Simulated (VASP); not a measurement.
# LuHg (Pm-3m) in VASP: relaxation of the atoms with r2SCAN

Aim: the relaxation of the atoms of LuHg with r2SCAN.

Everything below comes from runs of VASP 6.6.1. Logs are shortened: lines on timing, memory, paths and dates and some standing lists are left out, and cuts for length are marked.

## Step 1: The cell of the first run

The structure is cubic, space group Pm-3m (No. 221). The conventional cell has a = 3.545 Å, b = 3.545 Å, c = 3.545 Å, α = 90.00°, β = 90.00°, γ = 90.00°. Lu (site symmetry m-3m) has 8 Hg at 3.07 Å and 6 Lu at 3.55 Å within 4.0 Å. Hg (site symmetry m-3m) has 8 Lu at 3.07 Å and 6 Hg at 3.55 Å within 4.0 Å.

## Step 2: Relaxation of the atoms, r2SCAN

Input file POSCAR:

```
LuHg
1.0
    3.5451062600      0.0000000000      0.0000000000
    0.0000000000      3.5451062600      0.0000000000
    0.0000000000      0.0000000000      3.5451062600
Lu Hg
1 1
Direct
    0.5000000000      0.5000000000      0.5000000000
    0.0000000000      0.0000000000      0.0000000000
```

Input file INCAR.step1:

```
SYSTEM = LuHg
PREC = Accurate
ENCUT = 520
ISMEAR = -1
SIGMA = 0.1
LREAL = .FALSE.
LASPH = .TRUE.
NELM = 60
GGA = PE
ALGO = Normal
EDIFF = 1E-4
LWAVE = .TRUE.
LCHARG = .FALSE.
```

Input file INCAR.step2:

```
SYSTEM = LuHg
PREC = Accurate
ENCUT = 520
EDIFF = 1E-7
ISMEAR = -1
SIGMA = 0.1
LREAL = .FALSE.
LASPH = .TRUE.
NELM = 60
ALGO = Normal
ISIF = 2
LWAVE = .FALSE.
LCHARG = .FALSE.
METAGGA = R2SCAN
LMIXTAU = .TRUE.
IBRION = 2
NSW = 50
EDIFFG = -0.01
ISTART = 1
```

Input file KPOINTS:

```
Automatic mesh
0
G
  9 9 9
  0 0 0
```

Potentials or basis: VASP PAW PBE potentials, release 64 (Lu, Hg).

Command:

```sh
> cat potpaw_PBE.64/Lu/POTCAR potpaw_PBE.64/Hg/POTCAR > POTCAR
> cp INCAR.step1 INCAR
> mpirun -np 1 vasp_std > vasp.out
> cp INCAR.step2 INCAR
> mpirun -np 1 vasp_std > vasp.out
```

OUTCAR:

```text
SYSTEM = LuHg
   PREC = Accurate
   ENCUT = 520
   EDIFF = 1E-7
   ISMEAR = -1
   LREAL = .FALSE.
   LASPH = .TRUE.
   NELM = 60
   ISIF = 2
   METAGGA = R2SCAN
   IBRION = 2
   NSW = 50
   EDIFFG = -0.01
   ISTART = 1

 ion  position               nearest neighbor table
   1  0.500  0.500  0.500-   2 3.07   2 3.07   2 3.07   2 3.07   2 3.07   2 3.07   2 3.07   2 3.07

   2  0.000  0.000  0.000-   1 3.07   1 3.07   1 3.07   1 3.07   1 3.07   1 3.07   1 3.07   1 3.07

  LATTYP: Found a simple cubic cell.
 ALAT       =     3.5451062600

  Lattice vectors:

 A1 = (   3.5451062600,   0.0000000000,   0.0000000000)
 A2 = (   0.0000000000,   3.5451062600,   0.0000000000)
 A3 = (   0.0000000000,   0.0000000000,   3.5451062600)

Analysis of symmetry for initial positions (statically):
=====================================================================
 Subroutine PRICEL returns:
 Original cell was already a primitive cell.

 Routine SETGRP: Setting up the symmetry group for a
 simple cubic supercell.

 Subroutine GETGRP returns: Found 48 space group operations
 (whereof 48 operations were pure point group operations)
 out of a pool of 48 trial point group operations.

The static configuration has the point symmetry O_h .

Analysis of symmetry for dynamics (positions and initial velocities):
=====================================================================
 Subroutine PRICEL returns:
 Original cell was already a primitive cell.

 Routine SETGRP: Setting up the symmetry group for a
 simple cubic supercell.

 Subroutine GETGRP returns: Found 48 space group operations
 (whereof 48 operations were pure point group operations)
 out of a pool of 48 trial point group operations.

The dynamic configuration has the point symmetry O_h .

 Subroutine INISYM returns: Found 48 space group operations
 (whereof 48 operations are pure point group operations),
 and found     1 'primitive' translations

----------------------------------------------------------------------------------------

                                     Primitive cell

  volume of cell :      44.5541

  direct lattice vectors                    reciprocal lattice vectors
     3.545106260  0.000000000  0.000000000     0.282078992  0.000000000  0.000000000
     0.000000000  3.545106260  0.000000000     0.000000000  0.282078992  0.000000000
     0.000000000  0.000000000  3.545106260     0.000000000  0.000000000  0.282078992

  length of vectors
     3.545106260  3.545106260  3.545106260     0.282078992  0.282078992  0.282078992

  position of ions in fractional coordinates (direct lattice)
     0.500000000  0.500000000  0.500000000
     0.000000000  0.000000000  0.000000000

  ion indices of the primitive-cell ions
   primitive index   ion index
                 1           1
                 2           2

----------------------------------------------------------------------------------------

 KPOINTS: Automatic mesh

Automatic generation of k-mesh.
 Grid dimensions read from file:
 generate k-points for:    9    9    9

 Generating k-lattice:

  Cartesian coordinates                     Fractional coordinates (reciprocal lattice)
     0.031342110  0.000000000  0.000000000     0.111111111  0.000000000  0.000000000
     0.000000000  0.031342110  0.000000000     0.000000000  0.111111111  0.000000000
     0.000000000  0.000000000  0.031342110     0.000000000  0.000000000  0.111111111

  Length of vectors
     0.031342110  0.031342110  0.031342110

  Shift w.r.t. Gamma in fractional coordinates (k-lattice)
     0.000000000  0.000000000  0.000000000

 Subroutine IBZKPT returns following result:
 ===========================================

 Found     35 irreducible k-points:

 Following reciprocal coordinates:
            Coordinates               Weight
  0.000000  0.000000  0.000000      1.000000
  0.111111  0.000000  0.000000      6.000000
  0.222222  0.000000  0.000000      6.000000
  0.333333  0.000000  0.000000      6.000000
  0.444444  0.000000  0.000000      6.000000
  0.111111  0.111111  0.000000     12.000000
[... 16 lines left out ...]
  0.333333  0.333333  0.111111     24.000000
  0.444444  0.333333  0.111111     48.000000
 [... further k-points ...]
   k-points           NKPTS =     35   k-points in BZ     NKDIM =     35   number of bands    NBANDS=     22
   number of dos      NEDOS =    301   number of ions     NIONS =      2
   total plane-waves  NPLWV =  21952
   dimension x,y,z NGX =    28 NGY =   28 NGZ =   28
   dimension x,y,z NGXF=    56 NGYF=   56 NGZF=   56
   ions per type =               1   1
   NGX,Y,Z   is equivalent  to a cutoff of  13.13, 13.13, 13.13 a.u.
   NGXF,Y,Z  is equivalent  to a cutoff of  26.26, 26.26, 26.26 a.u.
 SYSTEM =  LuHg
   PREC   = accura    normal or accurate (medium, high low for compatibility)
   ISTART =      1    job   : 0-new  1-cont  2-samecut
   ICHARG =      0    charge: 1-file 2-atom 10-const
   ISPIN  =      1    spin polarized calculation?
   LNONCOLLINEAR =      F non collinear calculations
   LSORBIT =      F    spin-orbit coupling
   LASPH  =      T    aspherical Exc in radial PAW
   ENCUT  =  520.0 eV  38.22 Ry    6.18 a.u.   6.59  6.59  6.59*2*pi/ulx,y,z
   NELM   =     60;   NELMIN=  2; NELMDL=  0     # of ELM steps
   EDIFF  = 0.1E-06   stopping-criterion for ELM
   LREAL  =      F    real-space projection
   EDIFFG = -.1E-01   stopping-criterion for IOM
   NSW    =     50    number of steps for IOM
   IBRION =      2    ionic relax: 0-MD 1-quasi-New 2-CG
   NFREE  =      1    steps in history (QN), initial steepest desc. (CG)
   ISIF   =      2    stress and relaxation
   ISYM   =      2    0-nonsym 1-usesym 2-fastsym
   POTIM  = 0.5000    time-step for ionic-motion
   TEBEG  =    0.0;   TEEND  =   0.0 temperature during run
   PSTRESS=    0.0 pullay stress
   NELECT =      37.0000    total number of electrons
   NUPDOWN=      -1.0000    fix difference up-down
   EMIN   =  10.00;   EMAX   =-10.00  energy-range for DOS
   EFERMI =   0.00;   METHOD = LEGACY
   ISMEAR =    -1;   SIGMA  =   0.10  broadening in eV -4-tet -1-fermi 0-gaus
   EFERMI_NEDOS =   21; number of points for ismear=-14 and -15
   IALGO  =     38    algorithm
   IMIX   =      4    mixing-type and parameters
     AMIX     =   0.40;   BMIX     =  1.00
     AMIX_MAG =   1.60;   BMIX_MAG =  1.00
  volume/ion in A,a.u.               =      22.28       150.33
  Fermi-wavevector in a.u.,A,eV,Ry     =   1.538790  2.907892 32.216909  2.367876
  Thomas-Fermi vector in A             =   2.645109
   LORBIT       =      0    0 simple, 1 ext, 2 COOP (PROOUT), +10 PAW based schemes
   METAGGA = R2SCAN    functional components
   LHFCALC =     F    Hartree Fock is set to
   AEXX    =    0.0000 exact exchange contribution
   IVDW    =     0    specifies the selected vdW correction
   LEPSILON=     F    determine dielectric tensor
   LRPA    =     F    only Hartree local field effects (RPA)
 conjugate gradient relaxation of ions
 non-spin polarized calculation
  energy-cutoff  :      520.00
  volume of cell :       44.55
 maximum number of plane-waves:      1217
 NGX is ok and might be reduce to    28
   NGX = 13   NGY = 13   NGZ = 13

 number of electron      37.0000018 magnetization

 Free energy of the ion-electron system (eV)
  ---------------------------------------------------
  ext. energy  EPLUGINS =         0.00000000
  ---------------------------------------------------
  free energy    TOTEN  =       -88.43528459 eV

  energy without entropy =      -88.39850637  energy(sigma->0) =      -88.41689548

 E-fermi :   3.9902     XC(G=0): -12.6621

 val. band max:        3.9618009886   @ k =   0.2222   0.2222   0.1111
 cond. band min:       4.1041913720   @ k =   0.3333   0.2222   0.0000
 fundamental gap:      0.1423903834
 Fermi energy:         3.9901989200

 k-point     1 :       0.0000    0.0000    0.0000
  band No.  band energies     occupation
      1     -54.6020      2.00000
      2     -24.5329      2.00000
      3     -24.5329      2.00000
      4     -24.5329      2.00000
      5      -5.6195      2.00000
      6      -4.7308      2.00000
[... 14 lines left out ...]
     21       8.8584      0.00000
     22       8.8585      0.00000

 k-point     2 :       0.1111    0.0000    0.0000
  band No.  band energies     occupation
      1     -54.6012      2.00000
      2     -24.5599      2.00000
      3     -24.5311      2.00000
      4     -24.5311      2.00000
      5      -5.4143      2.00000
      6      -4.7099      2.00000
[... 14 lines left out ...]
     21       7.5888      0.00000
     22       8.0869      0.00000

 k-point     3 :       0.2222    0.0000    0.0000
  band No.  band energies     occupation
      1     -54.5989      2.00000
      2     -24.6275      2.00000
      3     -24.5266      2.00000
      4     -24.5266      2.00000
      5      -4.8943      2.00000
      6      -4.6566      2.00000
[... 14 lines left out ...]
     21       6.5343      0.00000
     22       7.7306      0.00000

 k-point     4 :       0.3333    0.0000    0.0000
  band No.  band energies     occupation
      1     -54.5964      2.00000
      2     -24.7032      2.00000
      3     -24.5214      2.00000
      4     -24.5214      2.00000
      5      -4.5946      2.00000
      6      -4.5079      2.00000
[... 14 lines left out ...]
     21       5.7891      0.00000
     22       8.5242      0.00000

 k-point     5 :       0.4444    0.0000    0.0000
  band No.  band energies     occupation
      1     -54.5948      2.00000
      2     -24.7520      2.00000
      3     -24.5181      2.00000
      4     -24.5181      2.00000
      5      -4.5535      2.00000
      6      -4.3517      2.00000
[... 417 lines left out ...]
 k-point    22 :       0.4444    0.2222    0.1111
  band No.  band energies     occupation
      1     -54.5911      2.00000
      2     -24.7325      2.00000
      3     -24.6002      2.00000
      4     -24.5329      2.00000
      5      -4.4646      2.00000
      6      -4.4102      2.00000
[... 14 lines left out ...]
     21       6.3290      0.00000
     22       7.8752      0.00000

 k-point    23 :       0.3333    0.3333    0.1111
  band No.  band energies     occupation
      1     -54.5903      2.00000
      2     -24.6793      2.00000
      3     -24.6712      2.00000
      4     -24.5300      2.00000
      5      -4.5598      2.00000
      6      -4.4236      2.00000
[... 14 lines left out ...]
     21       6.4071      0.00000
     22       7.6413      0.00000

 k-point    24 :       0.4444    0.3333    0.1111
  band No.  band energies     occupation
      1     -54.5887      2.00000
      2     -24.7202      2.00000
      3     -24.6682      2.00000
      4     -24.5253      2.00000
      5      -4.6375      2.00000
      6      -4.4359      2.00000
[... 14 lines left out ...]
     21       7.0132      0.00000
     22       7.7393      0.00000

 [... further k-points ...]

------------------------ aborting loop because EDIFF is reached ----------------------------------------

  FORCE on cell =-STRESS in cart. coord.  units (eV):
  Direction    XX          YY          ZZ          XY          YZ          ZX
  --------------------------------------------------------------------------------------
  -------------------------------------------------------------------------------------
  Total        1.6954415      1.6954415      1.6954415     -0.0000000     -0.0000000     -0.0000000
  in kB       60.9685147     60.9685147     60.9685147     -0.0000000     -0.0000000     -0.0000000
  external PRESSURE =      60.9685147 kB  Pullay stress =       0.0000000 kB

 VOLUME and BASIS-vectors are now :
 -----------------------------------------------------------------------------
  energy-cutoff  :      520.00
  volume of cell :       44.55
      direct lattice vectors                 reciprocal lattice vectors
     3.545106260  0.000000000  0.000000000     0.282078992  0.000000000  0.000000000
     0.000000000  3.545106260  0.000000000     0.000000000  0.282078992  0.000000000
     0.000000000  0.000000000  3.545106260     0.000000000  0.000000000  0.282078992

 POSITION                                       TOTAL-FORCE (eV/Angst)
 -----------------------------------------------------------------------------------
      1.77255      1.77255      1.77255         0.000000      0.000000      0.000000
      0.00000      0.00000      0.00000         0.000000      0.000000      0.000000
 -----------------------------------------------------------------------------------
    total drift:                                0.000000      0.000000      0.000000

  FREE ENERGIE OF THE ION-ELECTRON SYSTEM (eV)
  ---------------------------------------------------
  free  energy   TOTEN  =       -88.4352845887 eV

  energy  without entropy=      -88.3985063705  energy(sigma->0) =      -88.41689548

 reached required accuracy - stopping structural energy minimisation
```

Wall time 5 min (1 thread of Intel Xeon 8259CL, shared host); peak memory 0.21 GiB.

What came out:

| Quantity | Value |
| --- | --- |
| Free energy | -88.4353 eV |
| Pressure after relaxing | 6.1 GPa |

Final structure:
```yaml
crystal:
  lattice:
    - [3.54511, 0.00000, 0.00000]
    - [0.00000, 3.54511, 0.00000]
    - [0.00000, 0.00000, 3.54511]
  atoms:
    - { symbol: Lu, position: [0.50000, 0.50000, 0.50000] }
    - { symbol: Hg, position: [0.00000, 0.00000, 0.00000] }
```

Levels at points of the mesh, in eV from the Fermi level:
| k point | band 15 | band 16 | band 17 | band 18 | band 19 | band 20 | band 21 | band 22 |
| --- | --- | --- | --- | --- | --- | --- | --- | --- |
| (0.00, 0.00, 0.00) | -5.77 | -5.77 | -5.75 | 0.62 | 0.62 | 4.87 | 4.87 | 4.87 |

Caveat: the relaxation stopped at its first step, so nothing moved; the PAW data sets were made with another functional, which shifts forces and pressure a little; spin-orbit coupling is left out, which moves the levels of the heavy elements.
